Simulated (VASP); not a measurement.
# BePd (Pm-3m) in VASP: single point with PBEsol

Aim: the single point of BePd with PBEsol.

All numbers are computed with VASP 6.6.1; they aren't measurements. Logs are shortened: lines on timing, memory, paths and dates and some standing lists are left out, and cuts for length are marked.

## Step 1: The cell of the first run

Symmetry: Pm-3m, No. 221, cubic system. The conventional cell has a = 2.729 Å, b = 2.729 Å, c = 2.729 Å, α = 90.00°, β = 90.00°, γ = 90.00°. Be (site symmetry m-3m) is surrounded by 8 Pd at 2.36 Å. Around Pd (site symmetry m-3m) lie 8 Be at 2.36 Å.

## Step 2: Single point, PBEsol (strain -0.030 along x and y, -0.030 along z, atoms carried along)

INCAR

```
SYSTEM = BePd
ALGO = Fast
EDIFF = 1E-6
ENCUT = 520
GGA = PS
ISIF = 2
ISMEAR = 0
LASPH = .True.
LCHARG = .True.
LELF = .True.
LREAL = .False.
LVHAR = .True.
LWAVE = .False.
NBANDS = 13
NELM = 60
PREC = Accurate
SIGMA = 0.15
```

KPOINTS

```
k-points
0
Gamma
  16 16 16
  0 0 0
```

POSCAR

```
BePd
1.0
    2.7286100000      0.0000000000      0.0000000000
    0.0000000000      2.7286100000      0.0000000000
    0.0000000000      0.0000000000      2.7286100000
Be Pd
1 1
Direct
    0.0000000000      0.0000000000      0.0000000000
    0.5000000000      0.5000000000      0.5000000000
```

Potentials or basis: VASP PAW PBE potentials, release 64 (Be, Pd).

Started as:

```sh
$ cat potpaw_PBE.64/Be/POTCAR potpaw_PBE.64/Pd/POTCAR > POTCAR
$ mpirun -np 1 vasp_std > vasp.out
```

OUTCAR:

```text
SYSTEM = BePd
   EDIFF = 1E-6
   ENCUT = 520
   GGA = PS
   ISIF = 2
   ISMEAR = 0
   LASPH = .True.
   LREAL = .False.
   NELM = 60
   PREC = Accurate

 ion  position               nearest neighbor table
   1  0.000  0.000  0.000-   2 2.36   2 2.36   2 2.36   2 2.36   2 2.36   2 2.36   2 2.36   2 2.36

   2  0.500  0.500  0.500-   1 2.36   1 2.36   1 2.36   1 2.36   1 2.36   1 2.36   1 2.36   1 2.36

  LATTYP: Found a simple cubic cell.
 ALAT       =     2.7286100000

  Lattice vectors:

 A1 = (   2.7286100000,   0.0000000000,   0.0000000000)
 A2 = (   0.0000000000,   2.7286100000,   0.0000000000)
 A3 = (   0.0000000000,   0.0000000000,   2.7286100000)

Analysis of symmetry for initial positions (statically):
=====================================================================
 Subroutine PRICEL returns:
 Original cell was already a primitive cell.

 Routine SETGRP: Setting up the symmetry group for a
 simple cubic supercell.

 Subroutine GETGRP returns: Found 48 space group operations
 (whereof 48 operations were pure point group operations)
 out of a pool of 48 trial point group operations.

The static configuration has the point symmetry O_h .

Analysis of symmetry for dynamics (positions and initial velocities):
=====================================================================
 Subroutine PRICEL returns:
 Original cell was already a primitive cell.

 Routine SETGRP: Setting up the symmetry group for a
 simple cubic supercell.

 Subroutine GETGRP returns: Found 48 space group operations
 (whereof 48 operations were pure point group operations)
 out of a pool of 48 trial point group operations.

The dynamic configuration has the point symmetry O_h .

 Subroutine INISYM returns: Found 48 space group operations
 (whereof 48 operations are pure point group operations),
 and found     1 'primitive' translations

----------------------------------------------------------------------------------------

                                     Primitive cell

  volume of cell :      20.3154

  direct lattice vectors                    reciprocal lattice vectors
     2.728610000  0.000000000  0.000000000     0.366486966  0.000000000  0.000000000
     0.000000000  2.728610000  0.000000000     0.000000000  0.366486966  0.000000000
     0.000000000  0.000000000  2.728610000     0.000000000  0.000000000  0.366486966

  length of vectors
     2.728610000  2.728610000  2.728610000     0.366486966  0.366486966  0.366486966

  position of ions in fractional coordinates (direct lattice)
     0.000000000  0.000000000  0.000000000
     0.500000000  0.500000000  0.500000000

  ion indices of the primitive-cell ions
   primitive index   ion index
                 1           1
                 2           2

----------------------------------------------------------------------------------------

 KPOINTS: k-points

Automatic generation of k-mesh.
 Grid dimensions read from file:
 generate k-points for:   16   16   16

 Generating k-lattice:

  Cartesian coordinates                     Fractional coordinates (reciprocal lattice)
     0.022905435  0.000000000  0.000000000     0.062500000  0.000000000  0.000000000
     0.000000000  0.022905435  0.000000000     0.000000000  0.062500000  0.000000000
     0.000000000  0.000000000  0.022905435     0.000000000  0.000000000  0.062500000

  Length of vectors
     0.022905435  0.022905435  0.022905435

  Shift w.r.t. Gamma in fractional coordinates (k-lattice)
     0.000000000  0.000000000  0.000000000

 Subroutine IBZKPT returns following result:
 ===========================================

 Found    165 irreducible k-points:

 Following reciprocal coordinates:
            Coordinates               Weight
  0.000000  0.000000  0.000000      1.000000
  0.062500  0.000000  0.000000      6.000000
  0.125000  0.000000  0.000000      6.000000
  0.187500  0.000000  0.000000      6.000000
  0.250000  0.000000  0.000000      6.000000
  0.312500  0.000000  0.000000      6.000000
[... 16 lines left out ...]
  0.437500  0.125000  0.000000     24.000000
  0.500000  0.125000  0.000000     12.000000
 [... further k-points ...]
   k-points           NKPTS =    165   k-points in BZ     NKDIM =    165   number of bands    NBANDS=     13
   number of dos      NEDOS =    301   number of ions     NIONS =      2
   total plane-waves  NPLWV =   8000
   dimension x,y,z NGX =    20 NGY =   20 NGZ =   20
   dimension x,y,z NGXF=    40 NGYF=   40 NGZF=   40
   ions per type =               1   1
   NGX,Y,Z   is equivalent  to a cutoff of  12.19, 12.19, 12.19 a.u.
   NGXF,Y,Z  is equivalent  to a cutoff of  24.37, 24.37, 24.37 a.u.
 SYSTEM =  BePd
   PREC   = accura    normal or accurate (medium, high low for compatibility)
   ISTART =      0    job   : 0-new  1-cont  2-samecut
   ICHARG =      2    charge: 1-file 2-atom 10-const
   ISPIN  =      1    spin polarized calculation?
   LNONCOLLINEAR =      F non collinear calculations
   LSORBIT =      F    spin-orbit coupling
   LASPH  =      T    aspherical Exc in radial PAW
   ENCUT  =  520.0 eV  38.22 Ry    6.18 a.u.   5.07  5.07  5.07*2*pi/ulx,y,z
   NELM   =     60;   NELMIN=  2; NELMDL= -5     # of ELM steps
   EDIFF  = 0.1E-05   stopping-criterion for ELM
   LREAL  =      F    real-space projection
   EDIFFG = 0.1E-04   stopping-criterion for IOM
   NSW    =      0    number of steps for IOM
   IBRION =     -1    ionic relax: 0-MD 1-quasi-New 2-CG
   NFREE  =      0    steps in history (QN), initial steepest desc. (CG)
   ISIF   =      2    stress and relaxation
   ISYM   =      2    0-nonsym 1-usesym 2-fastsym
   POTIM  = 0.5000    time-step for ionic-motion
   TEBEG  =    0.0;   TEEND  =   0.0 temperature during run
   PSTRESS=    0.0 pullay stress
   NELECT =      12.0000    total number of electrons
   NUPDOWN=      -1.0000    fix difference up-down
   EMIN   =  10.00;   EMAX   =-10.00  energy-range for DOS
   EFERMI =   0.00;   METHOD = LEGACY
   ISMEAR =     0;   SIGMA  =   0.15  broadening in eV -4-tet -1-fermi 0-gaus
   EFERMI_NEDOS =   21; number of points for ismear=-14 and -15
   IALGO  =     68    algorithm
   IMIX   =      4    mixing-type and parameters
     AMIX     =   0.40;   BMIX     =  1.00
     AMIX_MAG =   1.60;   BMIX_MAG =  1.00
  volume/ion in A,a.u.               =      10.16        68.55
  Fermi-wavevector in a.u.,A,eV,Ry     =   1.373601  2.595729 25.671178  1.886778
  Thomas-Fermi vector in A             =   2.499103
   LORBIT       =      0    0 simple, 1 ext, 2 COOP (PROOUT), +10 PAW based schemes
   GGA     = PS    functional components
   LHFCALC =     F    Hartree Fock is set to
   AEXX    =    0.0000 exact exchange contribution
   IVDW    =     0    specifies the selected vdW correction
   LEPSILON=     F    determine dielectric tensor
   LRPA    =     F    only Hartree local field effects (RPA)
 non-spin polarized calculation
 RMM-DIIS sequential band-by-band and
 Gauss-broadening in eV      SIGMA  =   0.15
  energy-cutoff  :      520.00
  volume of cell :       20.32
 maximum number of plane-waves:       560
   NGX = 11   NGY = 11   NGZ = 11

 number of electron      12.0000007 magnetization

 Free energy of the ion-electron system (eV)
  ---------------------------------------------------
  ext. energy  EPLUGINS =         0.00000000
  ---------------------------------------------------
  free energy    TOTEN  =       -11.13367929 eV

  energy without entropy =      -11.12575127  energy(sigma->0) =      -11.12971528

 E-fermi :  11.2447     XC(G=0): -12.9875

 val. band max:       11.2327934627   @ k =   0.5000   0.1875   0.0625
 cond. band min:      11.2510652597   @ k =   0.5000   0.1250   0.0000
 fundamental gap:      0.0182717970
 Fermi energy:        11.2446890955

 k-point     1 :       0.0000    0.0000    0.0000
  band No.  band energies     occupation
      1       0.7935      2.00000
      2       4.8860      2.00000
      3       4.8860      2.00000
      4       8.6823      2.00000
      5       8.6823      2.00000
      6       8.6823      2.00000
      7      16.7043      0.00000
      8      16.7043      0.00000
      9      16.7043      0.00000
     10      26.1936      0.00000
     11      26.1936      0.00000
     12      29.6666      0.00000
     13      35.2972      0.00000

 k-point     2 :       0.0625    0.0000    0.0000
  band No.  band energies     occupation
      1       0.8742      2.00000
      2       4.9057      2.00000
      3       4.9323      2.00000
      4       8.5921      2.00000
      5       8.5921      2.00000
      6       8.6885      2.00000
      7      16.4070      0.00000
      8      16.8670      0.00000
      9      16.8670      0.00000
     10      26.0223      0.00000
     11      26.4973      0.00000
     12      29.6965      0.00000
     13      35.2212      0.00000

 k-point     3 :       0.1250    0.0000    0.0000
  band No.  band energies     occupation
      1       1.1093      2.00000
      2       4.9626      2.00000
      3       5.0668      2.00000
      4       8.3494      2.00000
      5       8.3494      2.00000
      6       8.7063      2.00000
      7      15.6451      0.00000
      8      17.3276      0.00000
      9      17.3276      0.00000
     10      25.5579      0.00000
     11      27.1677      0.00000
     12      29.8738      0.00000
     13      34.4736      0.00000

 k-point     4 :       0.1875    0.0000    0.0000
  band No.  band energies     occupation
      1       1.4772      2.00000
      2       5.0494      2.00000
      3       5.2751      2.00000
      4       8.0183      2.00000
      5       8.0183      2.00000
      6       8.7331      2.00000
      7      14.6585      0.00000
      8      18.0225      0.00000
      9      18.0225      0.00000
     10      24.9162      0.00000
     11      27.6770      0.00000
     12      30.3609      0.00000
     13      32.9429      0.00000

 k-point     5 :       0.2500    0.0000    0.0000
  band No.  band energies     occupation
      1       1.9422      2.00000
      2       5.1545      2.00000
      3       5.5303      2.00000
      4       7.6659      2.00000
      5       7.6659      2.00000
      6       8.7649      2.00000
      7      13.6341      0.00000
      8      18.8826      0.00000
      9      18.8826      0.00000
     10      24.2231      0.00000
     11      27.8135      0.00000
     12      30.7987      0.00000
     13      31.2505      0.00000
[... 257 lines left out ...]
 k-point    22 :       0.3750    0.1250    0.0000
  band No.  band energies     occupation
      1       3.2545      2.00000
      2       5.4672      2.00000
      3       5.7425      2.00000
      4       7.1687      2.00000
      5       7.3104      2.00000
      6       8.5909      2.00000
      7      12.0671      0.00000
      8      19.4325      0.00000
      9      20.8961      0.00000
     10      23.9265      0.00000
     11      26.0728      0.00000
     12      28.5902      0.00000
     13      28.5915      0.00000

 k-point    23 :       0.4375    0.1250    0.0000
  band No.  band energies     occupation
      1       3.6478      2.00000
      2       5.4417      2.00000
      3       5.6677      2.00000
      4       7.0155      2.00000
      5       7.5129      2.00000
      6       8.6162      2.00000
      7      11.4732      0.03124
      8      20.0589      0.00000
      9      21.5508      0.00000
     10      23.7389      0.00000
     11      25.1852      0.00000
     12      27.6659      0.00000
     13      28.3051      0.00000

 k-point    24 :       0.5000    0.1250    0.0000
  band No.  band energies     occupation
      1       3.8095      2.00000
      2       5.3807      2.00000
      3       5.6619      2.00000
      4       6.9630      2.00000
      5       7.6140      2.00000
      6       8.6252      2.00000
      7      11.2511      0.95206
      8      20.3120      0.00000
      9      21.8192      0.00000
     10      23.7389      0.00000
     11      24.7695      0.00000
     12      27.3078      0.00000
     13      28.2052      0.00000

 [... further k-points ...]
[... 5 lines left out ...]
  --------------------------------------------------------------------------------------
  -------------------------------------------------------------------------------------
  Total        2.1843882      2.1843882      2.1843882     -0.0000000     -0.0000000      0.0000000
  in kB      172.2725231    172.2725231    172.2725231     -0.0000000     -0.0000000      0.0000000
  external PRESSURE =     172.2725231 kB  Pullay stress =       0.0000000 kB

 VOLUME and BASIS-vectors are now :
 -----------------------------------------------------------------------------
  energy-cutoff  :      520.00
  volume of cell :       20.32
      direct lattice vectors                 reciprocal lattice vectors
     2.728610000  0.000000000  0.000000000     0.366486966  0.000000000  0.000000000
     0.000000000  2.728610000  0.000000000     0.000000000  0.366486966  0.000000000
     0.000000000  0.000000000  2.728610000     0.000000000  0.000000000  0.366486966

 POSITION                                       TOTAL-FORCE (eV/Angst)
 -----------------------------------------------------------------------------------
      0.00000      0.00000      0.00000         0.000000      0.000000      0.000000
      1.36431      1.36431      1.36431         0.000000      0.000000      0.000000
 -----------------------------------------------------------------------------------
    total drift:                               -0.000000      0.000000      0.000000

  FREE ENERGIE OF THE ION-ELECTRON SYSTEM (eV)
  ---------------------------------------------------
  free  energy   TOTEN  =       -11.1336792947 eV

  energy  without entropy=      -11.1257512725  energy(sigma->0) =      -11.12971528
```

Run time: 30 s. Hardware: 1 thread of AMD EPYC 7R43 (Zen 3), shared host; peak memory 0.12 GiB.

Results:

- Free energy: -11.1337 eV
- Pressure: 17.2 GPa
- Band gap on the k mesh: none (metal or under the smearing width)

Caveat: so large a pressure means that the cell lies far from this level's equilibrium, or that cutoff or potentials fall short; the potentials were made for another functional, which shifts forces and pressure.
